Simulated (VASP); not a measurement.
# SbAs (R-3m) in VASP: notebook, part 2 of 3

VASP 6.6.1.

## 3. Single point, PBEsol

Input file INCAR:

```
  PREC = Accurate
  ENCUT = 520
  EDIFF = 1E-6
  ISMEAR = 0
  SIGMA = 0.15
  LREAL = False
  LASPH = True
  NELM = 60
  ALGO = Normal
  ISIF = 2
  LWAVE = False
  LCHARG = False
  GGA = PS
  NBANDS = 12
```

Input file KPOINTS:

```
regular mesh
0
Gamma
  18 18 18
```

Input file POSCAR:

```
SbAs
1.0
    1.8940691948      1.0935413595      4.0791992139
   -1.8940691948      1.0935413595      4.0791992139
    0.0000000000     -2.1870827190      4.0791992138
Sb As
1 1
Direct
    0.5000000000      0.5000000000      0.5000000000
    0.0000000000      0.0000000000      0.0000000000
```

Potentials or basis: VASP PAW PBE potentials, release 64 (Sb, As).

The run is started by

```console
> cat potpaw_PBE.64/Sb/POTCAR potpaw_PBE.64/As/POTCAR > POTCAR
> mpirun -np 1 vasp_std > vasp.out
```

OUTCAR:

```text
PREC = Accurate
   ENCUT = 520
   EDIFF = 1E-6
   ISMEAR = 0
   LREAL = False
   LASPH = True
   NELM = 60
   ISIF = 2
   GGA = PS

 ion  position               nearest neighbor table
   1  0.500  0.500  0.500-   2 2.99   2 2.99   2 2.99   2 2.99   2 2.99   2 2.99
   2  0.000  0.000  0.000-   1 2.99   1 2.99   1 2.99   1 2.99   1 2.99   1 2.99

  LATTYP: Found a trigonal (rhomboedric) cell.
 ALAT       =     4.6285199628
 COS(alpha) =     0.6650828439

  Lattice vectors:

 A1 = (   1.8940691948,   1.0935413595,   4.0791992139)
 A2 = (  -1.8940691948,   1.0935413595,   4.0791992139)
 A3 = (   0.0000000000,  -2.1870827190,   4.0791992138)

Analysis of symmetry for initial positions (statically):
=====================================================================
 Subroutine PRICEL returns:
 Original cell was already a primitive cell.

 Routine SETGRP: Setting up the symmetry group for a
 trigonal (rhombohedral) supercell.

 Subroutine GETGRP returns: Found 12 space group operations
 (whereof 12 operations were pure point group operations)
 out of a pool of 12 trial point group operations.

The static configuration has the point symmetry D_3d.

Analysis of symmetry for dynamics (positions and initial velocities):
=====================================================================
 Subroutine PRICEL returns:
 Original cell was already a primitive cell.

 Routine SETGRP: Setting up the symmetry group for a
 trigonal (rhombohedral) supercell.

 Subroutine GETGRP returns: Found 12 space group operations
 (whereof 12 operations were pure point group operations)
 out of a pool of 12 trial point group operations.

The dynamic configuration has the point symmetry D_3d.

 Subroutine INISYM returns: Found 12 space group operations
 (whereof 12 operations are pure point group operations),
 and found     1 'primitive' translations

[... 115 lines left out ...]
  volume/ion in A,a.u.               =      25.35       171.05
  Fermi-wavevector in a.u.,A,eV,Ry     =   0.952992  1.800893 12.356717  0.908193
  Thomas-Fermi vector in A             =   2.081606
   LORBIT       =      0    0 simple, 1 ext, 2 COOP (PROOUT), +10 PAW based schemes
   GGA     = PS    functional components
   LHFCALC =     F    Hartree Fock is set to
   AEXX    =    0.0000 exact exchange contribution
   IVDW    =     0    specifies the selected vdW correction
   LEPSILON=     F    determine dielectric tensor
   LRPA    =     F    only Hartree local field effects (RPA)
 non-spin polarized calculation
 Gauss-broadening in eV      SIGMA  =   0.15
  energy-cutoff  :      520.00
  volume of cell :       50.69
 maximum number of plane-waves:      1390
   NGX = 17   NGY = 17   NGZ = 17

 number of electron      10.0000000 magnetization

 Free energy of the ion-electron system (eV)
  ---------------------------------------------------
  ext. energy  EPLUGINS =         0.00000000
  ---------------------------------------------------
  free energy    TOTEN  =        -9.27843523 eV

  energy without entropy =       -9.26453564  energy(sigma->0) =       -9.27148543

 E-fermi :   6.1150     XC(G=0): -10.0487

 val. band max:        6.1145972856   @ k =  -0.2778   0.2222  -0.0000
 cond. band min:       6.1153008252   @ k =  -0.4444   0.1111   0.0556
 fundamental gap:      0.0007035396
 Fermi energy:         6.1149542931

 k-point     1 :       0.0000    0.0000    0.0000
  band No.  band energies     occupation
      1      -7.0492      2.00000
      2       0.1633      2.00000
      3       2.4284      2.00000
      4       6.0326      1.56262
      5       6.0326      1.56262
      6       9.8815      0.00000
      7       9.8815      0.00000
      8      10.8774      0.00000
      9      11.0386      0.00000
     10      13.1202      0.00000
     11      13.1202      0.00000
     12      14.4759      0.00000
[... 331 lines left out ...]
 k-point    24 :      -0.2222    0.0556    0.0000
  band No.  band energies     occupation
      1      -6.2487      2.00000
      2      -0.8561      2.00000
      3       3.2485      2.00000
      4       4.6602      2.00000
      5       5.6218      2.00000
      6       6.7744      0.00000
      7       7.6050      0.00000
      8       9.5192      0.00000
      9      11.3728      0.00000
     10      13.7177      0.00000
     11      15.6458      0.00000
     12      16.6458      0.00000

 [... further k-points ...]
[... 5 lines left out ...]
  --------------------------------------------------------------------------------------
  -------------------------------------------------------------------------------------
  Total       -0.5815866     -0.5815866     -3.6787181      0.0000000     -0.0000000      0.0000000
  in kB      -18.3809426    -18.3809426   -116.2652348      0.0000000     -0.0000000      0.0000000
  external PRESSURE =     -51.0090400 kB  Pullay stress =       0.0000000 kB

 VOLUME and BASIS-vectors are now :
 -----------------------------------------------------------------------------
  energy-cutoff  :      520.00
  volume of cell :       50.69
      direct lattice vectors                 reciprocal lattice vectors
     1.894069195  1.093541360  4.079199214     0.263981908  0.152410026  0.081715385
    -1.894069195  1.093541360  4.079199214    -0.263981908  0.152410026  0.081715385
     0.000000000 -2.187082719  4.079199214     0.000000000 -0.304820051  0.081715385

 POSITION                                       TOTAL-FORCE (eV/Angst)
 -----------------------------------------------------------------------------------
      0.00000      0.00000      6.11880        -0.000000      0.000000      0.000000
      0.00000      0.00000      0.00000         0.000000     -0.000000     -0.000000
 -----------------------------------------------------------------------------------
    total drift:                                0.000000      0.000000      0.000000

  FREE ENERGIE OF THE ION-ELECTRON SYSTEM (eV)
  ---------------------------------------------------
  free  energy   TOTEN  =        -9.2784352339 eV

  energy  without entropy=       -9.2645356356  energy(sigma->0) =       -9.27148543
```

OSZICAR:

```text
N       E                     dE             d eps       ncg     rms          rms(c)
DAV:   1     0.233704602533E+02    0.23370E+02   -0.39056E+03 13920   0.685E+02
DAV:   2    -0.788747108556E+01   -0.31258E+02   -0.30169E+02 18748   0.103E+02
DAV:   3    -0.933260328620E+01   -0.14451E+01   -0.14240E+01 17264   0.213E+01
DAV:   4    -0.934284352309E+01   -0.10240E-01   -0.10236E-01 16100   0.218E+00
DAV:   5    -0.934292482915E+01   -0.81306E-04   -0.81305E-04 17244   0.217E-01    0.254E+00
DAV:   6    -0.928015442036E+01    0.62770E-01   -0.34243E-01 15180   0.170E+00    0.150E+00
DAV:   7    -0.927927839898E+01    0.87602E-03   -0.14953E-02 16616   0.657E-01    0.656E-01
DAV:   8    -0.927846550847E+01    0.81289E-03   -0.20475E-03 15368   0.212E-01    0.876E-02
DAV:   9    -0.927843425346E+01    0.31255E-04   -0.38269E-04 16296   0.777E-02    0.365E-02
DAV:  10    -0.927843524031E+01   -0.98685E-06   -0.36181E-05 15088   0.330E-02    0.375E-03
DAV:  11    -0.927843523394E+01    0.63750E-08   -0.93078E-07 12200   0.613E-03
   1 F= -.92784352E+01 E0= -.92714854E+01  d E =-.138996E-01
```

Wall time 3.2 min (1 thread of AMD EPYC 9R45 (Zen 5), shared host); peak memory 0.49 GiB.

What came out:

```yaml
Free_energy: -9.2784 eV
Pressure: -5.1 GPa
Band_gap_on_the_k_mesh: zero (bands 5 and 6 overlap by 2.94 eV)
```

Stress tensor (GPa, compression positive):
```
 -1.84   0.00   0.00
  0.00  -1.84   0.00
  0.00   0.00 -11.63
```

Caveat: the stress differs along the axes, from -12 to -2 GPa; the PAW data sets were made with another functional, which shifts forces and pressure a little; spin-orbit coupling is left out, which moves the levels of the heavy elements.

## 4. Single point, PBEsol

Input file INCAR:

```
PREC     = Accurate       # precision mode
ENCUT    = 520            # plane-wave cutoff, eV
EDIFF    = 1E-6           # SCF threshold, eV
ISMEAR   = 0              # smearing method
SIGMA    = 0.15           # smearing width, eV
LREAL    = False          # projectors in reciprocal space
LASPH    = True           # aspherical terms in the spheres
NELM     = 80             # most SCF steps
ALGO     = Normal         # electronic algorithm
ISIF     = 2              # what is computed and relaxed
LWAVE    = False          # write WAVECAR
LCHARG   = False          # write CHGCAR
GGA      = PS             # functional
NBANDS   = 12             # bands
```

Input file KPOINTS:

```
Automatic mesh
0
Gamma
  18 18 18
```

Input file POSCAR:

```
SbAs
1.0
    1.9498088071      1.1257226396      3.8493069279
   -1.9498088071      1.1257226396      3.8493069279
    0.0000000000     -2.2514452793      3.8493069279
Sb As
1 1
Direct
    0.5000000000      0.5000000000      0.5000000000
    0.0000000000      0.0000000000      0.0000000000
```

The run is started by

```console
> cat potpaw_PBE.64/Sb/POTCAR potpaw_PBE.64/As/POTCAR > POTCAR
> mpirun -np 1 vasp_std > vasp.out
```

Wall time 3.2 min (1 thread of AMD EPYC 9R45 (Zen 5), shared host); peak memory 0.49 GiB.

The run converged. Its results:

```yaml
Free_energy: -9.4410 eV
Pressure: -4.5 GPa
Band_gap_on_the_k_mesh: zero (bands 5 and 6 overlap by 2.13 eV)
```

Stress tensor (GPa, compression positive):
```
-2.10  0.00  0.00
 0.00 -2.10  0.00
 0.00  0.00 -9.44
```

Levels at points of the mesh, in eV from the Fermi level:
```csv
k point,band 3,band 4,band 5,band 6,band 7,band 8
"(0.00, 0.00, 0.00)",-3.11,-0.66,-0.66,3.64,3.64,4.47
"(0.50, 0.00, 0.00)",-1.58,-1.43,-0.50,0.09,0.15,0.37
"(0.50, 0.50, 0.00)",-5.83,-4.24,-2.73,2.71,5.05,5.36
"(0.50, 0.50, 0.50)",0.08,0.08,0.99,0.99,1.09,1.86
```

Caveat: the stress differs along the axes, from -9 to -2 GPa; the PAW data sets were made with another functional, which shifts forces and pressure a little; spin-orbit coupling is left out, which moves the levels of the heavy elements.

[end of part 2 of 3]
